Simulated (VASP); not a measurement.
# SrCo2As2: structure and properties in VASP, part 7 of 8

Aim: relax SrCo2As2 with AM05, compute its properties on that cell and hold them against experiment. The start is a computed cell from the Materials Project.

VASP 6.6.1; AM05, spin-polarised from a ferromagnetic start; plane waves and PAW (Sr_sv, Co, As).

Still holding for the runs below: The magnetic state follows from one typed start and may not be the lowest.

So far, moment of the cell, from the last line of the log (μB): step 2 (full relaxation (AM05)) 0.950; step 4 (density, ELF and potential (AM05)) 0.950; step 5 (bands along the symmetry lines (AM05)) 0.946; step 6 (density of states (AM05)) 0.824. The relaxed cell has a = 3.891, c = 11.515 Å (conventional setting).

## 7. Vibrations at Γ (AM05) (continued)

OUTCAR, selected parts (step 7):

```text
   k-points           NKPTS =    126   k-points in BZ     NKDIM =    126   number of bands    NBANDS=     27

   NELECT =      38.0000    total number of electrons

  Total        0.0289216      0.0289216      0.0502957      0.0000000      0.0000000      0.0000000
  in kB        0.5317139      0.5317139      0.9246681      0.0000000      0.0000000      0.0000000
  external PRESSURE =       0.6626986 kB  Pullay stress =       0.0000000 kB

 POSITION                                       TOTAL-FORCE (eV/Angst)
 -----------------------------------------------------------------------------------
      0.00000      0.00000      0.00000        -0.000000     -0.000000      0.000000
      0.00000      1.94530      2.87868        -0.000000     -0.000000      0.000000
      1.94530      0.00000      2.87868        -0.000000     -0.000000     -0.000000
      0.00000      0.00000      4.09656         0.000000      0.000000     -0.003101
      0.00000      0.00000      7.41816         0.000000      0.000000      0.003101
 -----------------------------------------------------------------------------------
    total drift:                               -0.000000     -0.000000      0.000000

 Eigenvectors and eigenvalues of the dynamical matrix
 ----------------------------------------------------

   1 f  =    8.631993 THz    54.236410 2PiTHz  287.932286 cm-1    35.699038 meV
             X         Y         Z           dx          dy          dz
      0.000000  0.000000  0.000000     0.000000   -0.000000    0.000000
      0.000000  1.945298  2.878679     0.043023   -0.566260    0.000000
      1.945298  0.000000  2.878679    -0.043023    0.566260    0.000000
      0.000000  0.000000  4.096559     0.031917    0.420095    0.000000
      0.000000  0.000000  7.418157    -0.031917   -0.420095   -0.000000

   2 f  =    8.631993 THz    54.236410 2PiTHz  287.932286 cm-1    35.699038 meV
             X         Y         Z           dx          dy          dz
      0.000000  0.000000  0.000000    -0.000000    0.000000   -0.000000
      0.000000  1.945298  2.878679    -0.566260   -0.043023   -0.000000
      1.945298  0.000000  2.878679     0.566260    0.043023    0.000000
      0.000000  0.000000  4.096559    -0.420095    0.031917    0.000000
      0.000000  0.000000  7.418157     0.420095   -0.031917   -0.000000

   3 f  =    8.373041 THz    52.609366 2PiTHz  279.294571 cm-1    34.628098 meV
             X         Y         Z           dx          dy          dz
      0.000000  0.000000  0.000000    -0.005516   -0.065326   -0.000000
      0.000000  1.945298  2.878679    -0.042896   -0.508058    0.000000
      1.945298  0.000000  2.878679    -0.042896   -0.508058   -0.000000
      0.000000  0.000000  4.096559     0.041034    0.486008   -0.000000
      0.000000  0.000000  7.418157     0.041034    0.486008    0.000000

   4 f  =    8.373041 THz    52.609366 2PiTHz  279.294571 cm-1    34.628098 meV
             X         Y         Z           dx          dy          dz
      0.000000  0.000000  0.000000     0.065326   -0.005516    0.000000
      0.000000  1.945298  2.878679     0.508058   -0.042896   -0.000000
      1.945298  0.000000  2.878679     0.508058   -0.042896    0.000000
      0.000000  0.000000  4.096559    -0.486008    0.041034   -0.000000
      0.000000  0.000000  7.418157    -0.486008    0.041034    0.000000

   5 f  =    7.738690 THz    48.623626 2PiTHz  258.134929 cm-1    32.004638 meV
             X         Y         Z           dx          dy          dz
      0.000000  0.000000  0.000000     0.000000    0.000000    0.027954
      0.000000  1.945298  2.878679     0.000000    0.000000   -0.536647
      1.945298  0.000000  2.878679     0.000000    0.000000   -0.536647
      0.000000  0.000000  4.096559    -0.000000   -0.000000    0.460021
      0.000000  0.000000  7.418157    -0.000000   -0.000000    0.460021

   6 f  =    6.593587 THz    41.428728 2PiTHz  219.938385 cm-1    27.268872 meV
             X         Y         Z           dx          dy          dz
[...]
0.000000  0.000000  7.418157    -0.195477    0.533189   -0.000000

   9 f  =    3.762511 THz    23.640556 2PiTHz  125.503869 cm-1    15.560490 meV
             X         Y         Z           dx          dy          dz
      0.000000  0.000000  0.000000    -0.000000   -0.000000    0.000000
      0.000000  1.945298  2.878679    -0.395560    0.145020    0.000000
      1.945298  0.000000  2.878679     0.395560   -0.145020   -0.000000
      0.000000  0.000000  4.096559     0.533189    0.195477   -0.000000
      0.000000  0.000000  7.418157    -0.533189   -0.195477   -0.000000

  10 f  =    3.704376 THz    23.275280 2PiTHz  123.564680 cm-1    15.320061 meV
             X         Y         Z           dx          dy          dz
      0.000000  0.000000  0.000000    -0.000000   -0.000000    0.867412
      0.000000  1.945298  2.878679     0.000000    0.000000   -0.215697
      1.945298  0.000000  2.878679    -0.000000   -0.000000   -0.215697
      0.000000  0.000000  4.096559    -0.000000    0.000000   -0.277980
      0.000000  0.000000  7.418157     0.000000   -0.000000   -0.277980

  11 f  =    3.574391 THz    22.458560 2PiTHz  119.228846 cm-1    14.782486 meV
             X         Y         Z           dx          dy          dz
      0.000000  0.000000  0.000000     0.784374   -0.366992   -0.000000
      0.000000  1.945298  2.878679    -0.246290    0.115234   -0.000000
      1.945298  0.000000  2.878679    -0.246290    0.115234    0.000000
      0.000000  0.000000  4.096559    -0.204749    0.095798   -0.000000
      0.000000  0.000000  7.418157    -0.204749    0.095798   -0.000000

  12 f  =    3.574391 THz    22.458560 2PiTHz  119.228846 cm-1    14.782486 meV
             X         Y         Z           dx          dy          dz
      0.000000  0.000000  0.000000    -0.366992   -0.784374   -0.000000
      0.000000  1.945298  2.878679     0.115234    0.246290    0.000000
      1.945298  0.000000  2.878679     0.115234    0.246290    0.000000
      0.000000  0.000000  4.096559     0.095798    0.204749    0.000000
      0.000000  0.000000  7.418157     0.095798    0.204749    0.000000

  13 f/i=    0.003464 THz     0.021763 2PiTHz    0.115534 cm-1     0.014324 meV
             X         Y         Z           dx          dy          dz
      0.000000  0.000000  0.000000     0.373807   -0.325646    0.000000
      0.000000  1.945298  2.878679     0.307298   -0.267706    0.000000
      1.945298  0.000000  2.878679     0.307298   -0.267706    0.000000
      0.000000  0.000000  4.096559     0.346363   -0.301738    0.000000
      0.000000  0.000000  7.418157     0.346363   -0.301738    0.000000

  14 f/i=    0.003464 THz     0.021763 2PiTHz    0.115534 cm-1     0.014324 meV
             X         Y         Z           dx          dy          dz
      0.000000  0.000000  0.000000    -0.325646   -0.373807    0.000000
      0.000000  1.945298  2.878679    -0.267706   -0.307298    0.000000
      1.945298  0.000000  2.878679    -0.267706   -0.307298    0.000000
      0.000000  0.000000  4.096559    -0.301738   -0.346363    0.000000
      0.000000  0.000000  7.418157    -0.301738   -0.346363    0.000000

  15 f/i=    0.005865 THz     0.036851 2PiTHz    0.195636 cm-1     0.024256 meV
             X         Y         Z           dx          dy          dz
      0.000000  0.000000  0.000000     0.000000    0.000000    0.496805
      0.000000  1.945298  2.878679     0.000000    0.000000    0.406799
      1.945298  0.000000  2.878679     0.000000    0.000000    0.406799
      0.000000  0.000000  4.096559     0.000000    0.000000    0.459464
      0.000000  0.000000  7.418157     0.000000    0.000000    0.459464

 ELASTIC MODULI CONTR FROM IONIC RELAXATION (kBar)
 Direction    XX          YY          ZZ          XY          YZ          ZX
 --------------------------------------------------------------------------------
 XX        -583.5660    -75.6172   -290.8300      0.0000     -0.0000     -0.0000
 YY         -75.6172   -583.5660   -290.8300      0.0000      0.0000      0.0000
 ZZ        -290.8300   -290.8300   -256.6269      0.0000      0.0000      0.0000
 XY           0.0000      0.0000      0.0000      0.0000      0.0000      0.0000
 YZ          -0.0000      0.0000      0.0000      0.0000   -318.9772     -0.0000
 ZX          -0.0000      0.0000      0.0000      0.0000      0.0000   -338.6807
 --------------------------------------------------------------------------------

 magnetization (x)
# of ion       s       p       d       tot
------------------------------------------
    1        0.001   0.001   0.007   0.009
    2        0.007  -0.000   0.418   0.425
    3        0.007  -0.000   0.418   0.425
    4        0.001  -0.001  -0.001  -0.001
    5        0.001  -0.001  -0.001  -0.001
--------------------------------------------------
tot          0.015  -0.000   0.840   0.855

[... 6 parts as in an earlier step ...]

[... 4 further parts left out ...]
```

Energies printed during the response cycles are not total energies of the cell.

Numbers from this step:

```
bands                                             : 27
irreducible k-points                              : 126
pressure of the cell                              : 0.06627 GPa
largest force of the cell                         : 0.003101 eV/Å
Fermi energy                                      : 6.635 eV
moment of the cell, from the last line of the log : 0.8755 μB
```

The modes at Γ (shares of kinetic energy by element, %):

```csv
mode,frequency (cm⁻¹),symmetry,Sr %,Co %,As %
1,-0.2,acoustic,25,33,42
2,-0.1,acoustic,25,33,42
3,-0.1,acoustic,25,33,42
4,119.2,Eu,75,15,10
5,119.2,Eu,75,15,10
6,123.6,A2u,75,9,15
7,125.5,Eg,0,36,64
8,125.5,Eg,0,36,64
9,207.8,Bg,0,100,0
10,219.9,A1g,0,0,100
11,258.1,A2u,0,58,42
12,279.3,Eu,0,52,48
13,279.3,Eu,0,52,48
14,287.9,Eg,0,65,35
15,287.9,Eg,0,65,35
```

Displacements in mode 5 (119.2 cm⁻¹), the largest set to 1:
```
Sr1  1.00 -0.47  0.00
Co2 -0.38  0.18  0.00
Co3 -0.38  0.18  0.00
As4 -0.28  0.13  0.00
As5 -0.28  0.13  0.00
```

Displacements in mode 7 (125.5 cm⁻¹), the largest set to 1:
```
Sr1  0.00  0.00  0.00
Co2 -0.84  0.31  0.00
Co3  0.84 -0.31  0.00
As4  1.00  0.37  0.00
As5 -1.00 -0.37  0.00
```

The three acoustic modes lie within 0.2 cm⁻¹ of zero, and all others are real. By the characters of their eigenvectors the optical modes sort into (cm⁻¹) Raman active: Eg 126, Bg 208, A1g 220, Eg 288; infrared active: Eu 119, A2u 124, A2u 258, Eu 279. B labels carry no number here, since it depends on the setting of the axes. With a centre of inversion no mode is active in both.

Wall times in the study that this comes from, which may hold more runs than are used here (VASP, AM05, spin-polarised, SrCo2As2, 5 atoms, cutoff 400 eV), all on 4 MPI ranks of Intel Xeon 6975P-C (Granite Rapids), shared host:

| run | k-mesh | runs | wall time |
| --- | --- | --- | --- |
| cell relaxation | 7×7×7 | 2 | 51 s to 6 min each |
| SCF | 7×7×7 | 1 | 43 s |
| SCF and bands | 7×7×7 | 1 | 2.8 min |
| SCF and DOS | 10×10×10 | 1 | 2.6 min |
| DFPT phonons | 11×11×11 | 1 | 40 min |
| SCF and field gradients | 7×7×7 | 1 | 63 s |

(Continued in part 8 of 8.)

[Lines on the potential files, build, host, timing and source positions are cut from VASP's logs without a mark.]

[Logs are printed without paths, hosts, clocks, repeated set-up lines and the standing remarks that a program may print on its own settings, such as how far it seeks lower states.]

[Hosts, paths, dates, database ids (printed as entryN), source tags and the programs' standing remarks are cut or masked in the printed files.]

[A measured line is paired with the nearest computed mode of its activity, which favours agreement.]

[In band tables of VASP the shares of atoms and orbitals are scaled to a sum of 1 inside the atoms' spheres.]
